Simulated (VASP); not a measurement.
# SrMg (Fm-3m) in VASP: single point with PBEsol

Aim: the single point of SrMg with PBEsol.

Everything below comes from runs of VASP 6.6.1. Logs are shortened: lines on timing, memory, paths and dates and some standing lists are left out, and cuts for length are marked.

## (1) The cell of the first run

Symmetry: Fm-3m, No. 225, cubic system. The conventional cell has a = 6.191 Å, b = 6.191 Å, c = 6.191 Å, α = 90.00°, β = 90.00°, γ = 90.00°. Sr (site symmetry m-3m) has 6 Mg at 3.10 Å within 4.1 Å. Mg (site symmetry m-3m) has 6 Sr at 3.10 Å within 4.1 Å.

## (2) Single point, PBEsol

Input file INCAR:

```
SYSTEM = SrMg
PREC = Accurate
ENCUT = 520
EDIFF = 1E-6
ISMEAR = 0
SIGMA = 0.15
LREAL = .FALSE.
LASPH = .TRUE.
NELM = 60
ALGO = Normal
ISIF = 2
LWAVE = .FALSE.
LCHARG = .FALSE.
GGA = PS
NBANDS = 13
```

Input file KPOINTS:

```
regular mesh
0
G
  14 14 14
  0 0 0
```

Input file POSCAR:

```
SrMg
1.0
    4.1272427351      1.0318106838      1.0318106838
    1.0318106838      4.1272427351      1.0318106838
    1.0318106838      1.0318106838      4.1272427351
Sr Mg
1 1
Direct
    0.5000000000      0.5000000000      0.5000000000
    0.0000000000      0.0000000000      0.0000000000
```

Potentials or basis: VASP PAW PBE potentials, release 64 (Sr_sv, Mg).

Command:

```
$ cat potpaw_PBE.64/Sr_sv/POTCAR potpaw_PBE.64/Mg/POTCAR > POTCAR
$ mpirun -np 1 vasp_std > vasp.out
```

OUTCAR:

```text
SYSTEM = SrMg
   PREC = Accurate
   ENCUT = 520
   EDIFF = 1E-6
   ISMEAR = 0
   LREAL = .FALSE.
   LASPH = .TRUE.
   NELM = 60
   ISIF = 2
   GGA = PS

 ion  position               nearest neighbor table
   1  0.500  0.500  0.500-   2 3.10   2 3.10   2 3.10   2 3.10   2 3.10   2 3.10
   2  0.000  0.000  0.000-   1 3.10   1 3.10   1 3.10   1 3.10   1 3.10   1 3.10

  LATTYP: Found a face centered cubic cell.
 ALAT       =     6.1908641027

  Lattice vectors:

 A1 = (   4.1272427351,   1.0318106838,   1.0318106838)
 A2 = (   1.0318106838,   4.1272427351,   1.0318106838)
 A3 = (   1.0318106838,   1.0318106838,   4.1272427351)

Analysis of symmetry for initial positions (statically):
=====================================================================
 Subroutine PRICEL returns:
 Original cell was already a primitive cell.

 Routine SETGRP: Setting up the symmetry group for a
 face centered cubic supercell.

 Subroutine GETGRP returns: Found 48 space group operations
 (whereof 48 operations were pure point group operations)
 out of a pool of 48 trial point group operations.

The static configuration has the point symmetry O_h .

Analysis of symmetry for dynamics (positions and initial velocities):
=====================================================================
 Subroutine PRICEL returns:
 Original cell was already a primitive cell.

 Routine SETGRP: Setting up the symmetry group for a
 face centered cubic supercell.

 Subroutine GETGRP returns: Found 48 space group operations
 (whereof 48 operations were pure point group operations)
 out of a pool of 48 trial point group operations.

The dynamic configuration has the point symmetry O_h .

 Subroutine INISYM returns: Found 48 space group operations
 (whereof 48 operations are pure point group operations),
 and found     1 'primitive' translations

----------------------------------------------------------------------------------------

                                     Primitive cell

  volume of cell :      59.3190

  direct lattice vectors                    reciprocal lattice vectors
     4.127242735  1.031810684  1.031810684     0.269213900 -0.053842780 -0.053842780
     1.031810684  4.127242735  1.031810684    -0.053842780  0.269213900 -0.053842780
     1.031810684  1.031810684  4.127242735    -0.053842780 -0.053842780  0.269213900

  length of vectors
     4.377601988  4.377601988  4.377601988     0.279775291  0.279775291  0.279775291

  position of ions in fractional coordinates (direct lattice)
     0.500000000  0.500000000  0.500000000
     0.000000000  0.000000000  0.000000000

  ion indices of the primitive-cell ions
   primitive index   ion index
                 1           1
                 2           2

----------------------------------------------------------------------------------------

 KPOINTS: regular mesh

Automatic generation of k-mesh.
 Grid dimensions read from file:
 generate k-points for:   14   14   14

 Generating k-lattice:

  Cartesian coordinates                     Fractional coordinates (reciprocal lattice)
     0.019229564 -0.003845913 -0.003845913     0.071428571  0.000000000  0.000000000
    -0.003845913  0.019229564 -0.003845913     0.000000000  0.071428571  0.000000000
    -0.003845913 -0.003845913  0.019229564     0.000000000  0.000000000  0.071428571

  Length of vectors
     0.019983949  0.019983949  0.019983949

  Shift w.r.t. Gamma in fractional coordinates (k-lattice)
     0.000000000  0.000000000  0.000000000

 Subroutine IBZKPT returns following result:
 ===========================================

 Found    104 irreducible k-points:

 Following reciprocal coordinates:
            Coordinates               Weight
  0.000000  0.000000  0.000000      1.000000
  0.071429 -0.000000 -0.000000      8.000000
  0.142857  0.000000  0.000000      8.000000
  0.214286 -0.000000 -0.000000      8.000000
  0.285714 -0.000000 -0.000000      8.000000
  0.357143  0.000000 -0.000000      8.000000
[... 16 lines left out ...]
  0.214286  0.142857 -0.000000     24.000000
  0.285714  0.142857 -0.000000     24.000000
 [... further k-points ...]
   k-points           NKPTS =    104   k-points in BZ     NKDIM =    104   number of bands    NBANDS=     13
   number of dos      NEDOS =    301   number of ions     NIONS =      2
   total plane-waves  NPLWV =  46656
   dimension x,y,z NGX =    36 NGY =   36 NGZ =   36
   dimension x,y,z NGXF=    72 NGYF=   72 NGZF=   72
   ions per type =               1   1
   NGX,Y,Z   is equivalent  to a cutoff of  13.67, 13.67, 13.67 a.u.
   NGXF,Y,Z  is equivalent  to a cutoff of  27.34, 27.34, 27.34 a.u.
 SYSTEM =  SrMg
   PREC   = accura    normal or accurate (medium, high low for compatibility)
   ISTART =      0    job   : 0-new  1-cont  2-samecut
   ICHARG =      2    charge: 1-file 2-atom 10-const
   ISPIN  =      1    spin polarized calculation?
   LNONCOLLINEAR =      F non collinear calculations
   LSORBIT =      F    spin-orbit coupling
   LASPH  =      T    aspherical Exc in radial PAW
   ENCUT  =  520.0 eV  38.22 Ry    6.18 a.u.   8.14  8.14  8.14*2*pi/ulx,y,z
   NELM   =     60;   NELMIN=  2; NELMDL= -5     # of ELM steps
   EDIFF  = 0.1E-05   stopping-criterion for ELM
   LREAL  =      F    real-space projection
   EDIFFG = 0.1E-04   stopping-criterion for IOM
   NSW    =      0    number of steps for IOM
   IBRION =     -1    ionic relax: 0-MD 1-quasi-New 2-CG
   NFREE  =      0    steps in history (QN), initial steepest desc. (CG)
   ISIF   =      2    stress and relaxation
   ISYM   =      2    0-nonsym 1-usesym 2-fastsym
   POTIM  = 0.5000    time-step for ionic-motion
   TEBEG  =    0.0;   TEEND  =   0.0 temperature during run
   PSTRESS=    0.0 pullay stress
   NELECT =      12.0000    total number of electrons
   NUPDOWN=      -1.0000    fix difference up-down
   EMIN   =  10.00;   EMAX   =-10.00  energy-range for DOS
   EFERMI =   0.00;   METHOD = LEGACY
   ISMEAR =     0;   SIGMA  =   0.15  broadening in eV -4-tet -1-fermi 0-gaus
   EFERMI_NEDOS =   21; number of points for ismear=-14 and -15
   IALGO  =     38    algorithm
   IMIX   =      4    mixing-type and parameters
     AMIX     =   0.40;   BMIX     =  1.00
     AMIX_MAG =   1.60;   BMIX_MAG =  1.00
  volume/ion in A,a.u.               =      29.66       200.15
  Fermi-wavevector in a.u.,A,eV,Ry     =   0.961031  1.816085 12.566071  0.923580
  Thomas-Fermi vector in A             =   2.090367
   LORBIT       =      0    0 simple, 1 ext, 2 COOP (PROOUT), +10 PAW based schemes
   GGA     = PS    functional components
   LHFCALC =     F    Hartree Fock is set to
   AEXX    =    0.0000 exact exchange contribution
   IVDW    =     0    specifies the selected vdW correction
   LEPSILON=     F    determine dielectric tensor
   LRPA    =     F    only Hartree local field effects (RPA)
 non-spin polarized calculation
 Gauss-broadening in eV      SIGMA  =   0.15
  energy-cutoff  :      520.00
  volume of cell :       59.32
 maximum number of plane-waves:      1639
 NGX is ok and might be reduce to    36
   NGX = 17   NGY = 17   NGZ = 17

 number of electron      12.0000000 magnetization

 Free energy of the ion-electron system (eV)
  ---------------------------------------------------
  ext. energy  EPLUGINS =         0.00000000
  ---------------------------------------------------
  free energy    TOTEN  =        -2.52354189 eV

  energy without entropy =       -2.49630441  energy(sigma->0) =       -2.50992315

 E-fermi :   2.5726     XC(G=0):  -8.7025

 val. band max:        2.5559683088   @ k =  -0.4286   0.2857   0.0000
 cond. band min:       2.5792646798   @ k =   0.5000   0.3571   0.0000
 fundamental gap:      0.0232963711
 Fermi energy:         2.5726059897

 k-point     1 :       0.0000    0.0000    0.0000
  band No.  band energies     occupation
      1     -32.7945      2.00000
      2     -14.8376      2.00000
      3     -14.8376      2.00000
      4     -14.8376      2.00000
      5      -2.5459      2.00000
      6       4.6223      0.00000
      7       4.6223      0.00000
      8       4.6223      0.00000
      9       5.6806      0.00000
     10       5.6806      0.00000
     11       7.8800      0.00000
     12       7.8800      0.00000
     13       7.8800      0.00000

 k-point     2 :       0.0714   -0.0000   -0.0000
  band No.  band energies     occupation
      1     -32.7939      2.00000
      2     -14.8484      2.00000
      3     -14.8390      2.00000
      4     -14.8390      2.00000
      5      -2.4674      2.00000
      6       4.4333      0.00000
      7       4.6481      0.00000
      8       4.6481      0.00000
      9       5.5417      0.00000
     10       5.5417      0.00000
     11       7.7930      0.00000
     12       8.1549      0.00000
     13       8.1549      0.00000

 k-point     3 :       0.1429    0.0000    0.0000
  band No.  band energies     occupation
      1     -32.7921      2.00000
      2     -14.8785      2.00000
      3     -14.8429      2.00000
      4     -14.8429      2.00000
      5      -2.2365      2.00000
      6       3.9608      0.00000
      7       4.6233      0.00000
      8       4.6233      0.00000
      9       5.3915      0.00000
     10       5.3915      0.00000
     11       7.5621      0.00000
     12       8.8057      0.00000
     13       8.8057      0.00000
[... 305 lines left out ...]
 k-point    23 :       0.2143    0.1429   -0.0000
  band No.  band energies     occupation
      1     -32.7895      2.00000
      2     -14.9051      2.00000
      3     -14.8585      2.00000
      4     -14.8569      2.00000
      5      -1.8738      2.00000
      6       3.6935      0.00000
      7       3.9786      0.00000
      8       4.6209      0.00000
      9       4.8331      0.00000
     10       5.9673      0.00000
     11       8.2672      0.00000
     12       8.7640      0.00000
     13       9.4325      0.00000

 k-point    24 :       0.2857    0.1429   -0.0000
  band No.  band energies     occupation
      1     -32.7871      2.00000
      2     -14.9429      2.00000
      3     -14.8654      2.00000
      4     -14.8632      2.00000
      5      -1.4804      2.00000
      6       3.1206      0.00000
      7       3.6578      0.00000
      8       4.4547      0.00000
      9       5.1522      0.00000
     10       6.2450      0.00000
     11       8.0233      0.00000
     12       9.2625      0.00000
     13      10.2477      0.00000

 [... further k-points ...]

------------------------ aborting loop because EDIFF is reached ----------------------------------------

  FORCE on cell =-STRESS in cart. coord.  units (eV):
  Direction    XX          YY          ZZ          XY          YZ          ZX
  --------------------------------------------------------------------------------------
  -------------------------------------------------------------------------------------
  Total        3.7200136      3.7200136      3.7200136      0.0000000      0.0000000      0.0000000
  in kB      100.4757586    100.4757586    100.4757586      0.0000000      0.0000000      0.0000000
  external PRESSURE =     100.4757586 kB  Pullay stress =       0.0000000 kB

 VOLUME and BASIS-vectors are now :
 -----------------------------------------------------------------------------
  energy-cutoff  :      520.00
  volume of cell :       59.32
      direct lattice vectors                 reciprocal lattice vectors
     4.127242735  1.031810684  1.031810684     0.269213900 -0.053842780 -0.053842780
     1.031810684  4.127242735  1.031810684    -0.053842780  0.269213900 -0.053842780
     1.031810684  1.031810684  4.127242735    -0.053842780 -0.053842780  0.269213900

 POSITION                                       TOTAL-FORCE (eV/Angst)
 -----------------------------------------------------------------------------------
      3.09543      3.09543      3.09543         0.000000      0.000000     -0.000000
      0.00000      0.00000      0.00000        -0.000000     -0.000000      0.000000
 -----------------------------------------------------------------------------------
    total drift:                                0.000000      0.000000      0.000000

  FREE ENERGIE OF THE ION-ELECTRON SYSTEM (eV)
  ---------------------------------------------------
  free  energy   TOTEN  =        -2.5235418890 eV

  energy  without entropy=       -2.4963044104  energy(sigma->0) =       -2.50992315
```

It took 28 s on 1 thread of Intel Xeon 6975P-C (Granite Rapids), shared host; peak memory 0.26 GiB.

What came out:

```
Free energy            : -2.5235 eV
Pressure               : 10.0 GPa
Band gap on the k mesh : zero (bands 6 and 7 overlap by 2.36 eV)
```

Levels at points of the mesh, in eV from the Fermi level:
```csv
k point,band 4,band 5,band 6,band 7,band 8,band 9
"(0.00, 0.00, 0.00)",-17.41,-5.12,2.05,2.05,2.05,3.11
"(0.50, 0.00, 0.00)",-17.44,-2.12,-1.90,1.08,1.08,4.93
"(0.50, 0.50, 0.00)",-17.48,-2.55,-0.34,0.06,2.84,2.84
```

Caveat: the cell stands under pressure; the PAW data sets were made with another functional, which shifts forces and pressure a little.

The gap in the log of VASP goes by the Fermi energy; the results here count the filled bands.